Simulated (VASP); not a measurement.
**Cu3Sn: single point with PBEsol**

Crystal: Cu3Sn.

```
Cu Sn
1.0
     5.50679    0.00000    0.00000
    -2.75340    4.76902    0.00000
     0.00000    0.00000    4.27269
Cu Sn
6 2
Cartesian
  -1.4667 4.0261 3.2045
  1.2867 0.7429 1.0682
  2.7534 3.2833 1.0682
  0.0000 1.4858 3.2045
  1.4667 4.0261 3.2045
  4.2201 0.7429 1.0682
  0.0000 3.1793 1.0682
  2.7534 1.5897 3.2045
```

The cell comes from a database or a generator and needn't be the stable form of this composition.

- Program: VASP 6.6.1
- Task: single point
- Functional: PBEsol
- Potentials or basis: VASP PAW PBE potentials, release 64 (Cu, Sn_d)
- Cutoff: 520 eV
- k mesh: 6 × 6 × 4
- Occupations: gaussian, width 0.1 eV
- Spin: no spin polarisation
- Dipole correction: no
- Further INCAR settings: ALGO = Fast; EDIFF = 1e-07; NBANDS = 57

* Pressure: -1.6 GPa
* Largest force: 0.021 eV/Å
* Band gap on the k mesh: none (metal or under the smearing width)

Forces on the atoms (eV/Å):
```
Cu  -0.018  0.010  0.000
Cu  -0.018 -0.010  0.000
Cu   0.000  0.021  0.000
Cu   0.000 -0.021  0.000
Cu   0.018  0.010  0.000
Cu   0.018 -0.010  0.000
Sn   0.000  0.000  0.000
Sn   0.000  0.000  0.000
```

Stress tensor (GPa, compression positive):
```
-1.82  0.00  0.00
 0.00 -1.82  0.00
 0.00  0.00 -1.08
```

Levels at points of the mesh, in eV from the Fermi level:
| k point | band 44 | band 45 | band 46 | band 47 | band 48 | band 49 | band 50 | band 51 |
| --- | --- | --- | --- | --- | --- | --- | --- | --- |
| (0.00, 0.00, 0.00) | -1.80 | -1.70 | -1.70 | -0.93 | -0.93 | 1.09 | 3.16 | 4.60 |
| (0.50, 0.00, 0.00) | -1.75 | 0.27 | 0.43 | 0.88 | 1.18 | 1.61 | 2.69 | 2.99 |
| (0.00, 0.00, 0.50) | -1.78 | -1.78 | -1.78 | -1.68 | -1.68 | 0.53 | 0.53 | 1.86 |
| (0.50, 0.00, 0.50) | -2.26 | -1.45 | -1.45 | -1.27 | -1.27 | 4.18 | 4.18 | 4.41 |

Run time: 2.7 min on 1 thread of Intel(R) Xeon(R) Platinum 8488C (Sapphire Rapids), on a shared host, peak memory 0.28 GiB.

Caveat: the k mesh is coarse (spacing up to 0.37 Å⁻¹), so the values aren't converged; the PAW data sets were made with another functional, which shifts forces and pressure a little.
